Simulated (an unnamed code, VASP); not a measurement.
# One calculation of Si, two programs

INCAR

```
PREC = Accurate ; ENCUT = 500
EDIFF = 1E-6 ; ISMEAR = 0
SIGMA = 0.03 ; LREAL = False
LASPH = True ; NELM = 120
ALGO = Normal ; ISIF = 2
LWAVE = False ; LCHARG = False
GGA = CA ; NBANDS = 16
GGA_COMPAT = False
```

KPOINTS

```
Automatic mesh
0
Gamma
  10 10 10
```

Contents of POSCAR:

```
Si
1.0
   -3.3012718576      3.3012718576      1.9083649472
    3.3012718576     -3.3012718576      1.9083649472
    3.3012718576      3.3012718576     -1.9083649472
Si
4
Direct
    0.1675982378      0.1675982378      0.3351964757
    0.8324017622      0.8324017622      0.6648035243
    0.1900884220      0.8099115780      0.0000000000
    0.8099115780      0.1900884220      0.0000000000
```

Input for the unnamed code:

```yaml
crystal:
  lattice:
    - [-3.3012718576, 3.3012718576, 1.9083649472]
    - [3.3012718576, -3.3012718576, 1.9083649472]
    - [3.3012718576, 3.3012718576, -1.9083649472]
  atoms:
    - { symbol: Si, position: [0.1675982378, 0.1675982378, 0.3351964757] }
    - { symbol: Si, position: [0.8324017622, 0.8324017622, 0.6648035243] }
    - { symbol: Si, position: [0.190088422, 0.809911578, 0.0] }
    - { symbol: Si, position: [0.809911578, 0.190088422, 0.0] }
basis:
  ecutwfc: 420
kpoints:
  mp_grid: { grid: [10, 10, 10] }
hamiltonian:
  xc: lda
scf:
  occupations: { method: gaussian, width: 0.03 }
output:
  forces: true
  stress: true
  eigenvalues: true
```

Change from the starting cell: mode 8 (404.8 1/cm) frozen in, largest displacement +0.105 Å.

Alike in both runs: task single point; functional LDA; k mesh 10 × 10 × 10; occupations gaussian, width 0.03 eV; no spin polarisation.

|  | VASP | unnamed code |
| --- | --- | --- |
| version | VASP 6.6.1 | unnamed code |
| potentials or method | VASP PAW LDA potentials, release 64 (Si), cutoff 500 eV | scalar-relativistic, plane waves, PAW |
| valence electrons in the cell | 16 | 16 |

```tsv
	VASP	unnamed code	unnamed code less VASP
gap on the k mesh at the Fermi level (eV)	none	none	-
pressure (GPa)	0.6	0.6	-0.04
traceless stress, the component that is largest in VASP (GPa)	-3.10	-3.09	+0.017
rms of the force components (eV/Å)	0.989	0.989	-0.0002
```

LDA's correlation is that of Perdew and Zunger in VASP and of Perdew and Wang (1992) in the unnamed code. Atom by atom the forces differ by 0.001 eV/Å (rms over components). A gap of «none» marks a metal or a gap that the smearing closes.

Cost of the runs:

- unnamed code: 5.6 s of wall time on 2 threads of an Intel Xeon Platinum 8375C (Ice Lake), started by `dft run input.yaml --threads 2 --pin off --max-ram 5120MiB --backend cpu --events-out ev --progress --plain --runs-dir out`.

Each time is that of a single run on a host shared with other jobs, which can slow it. A time includes anything else that the run computed. The unnamed code was a development build.
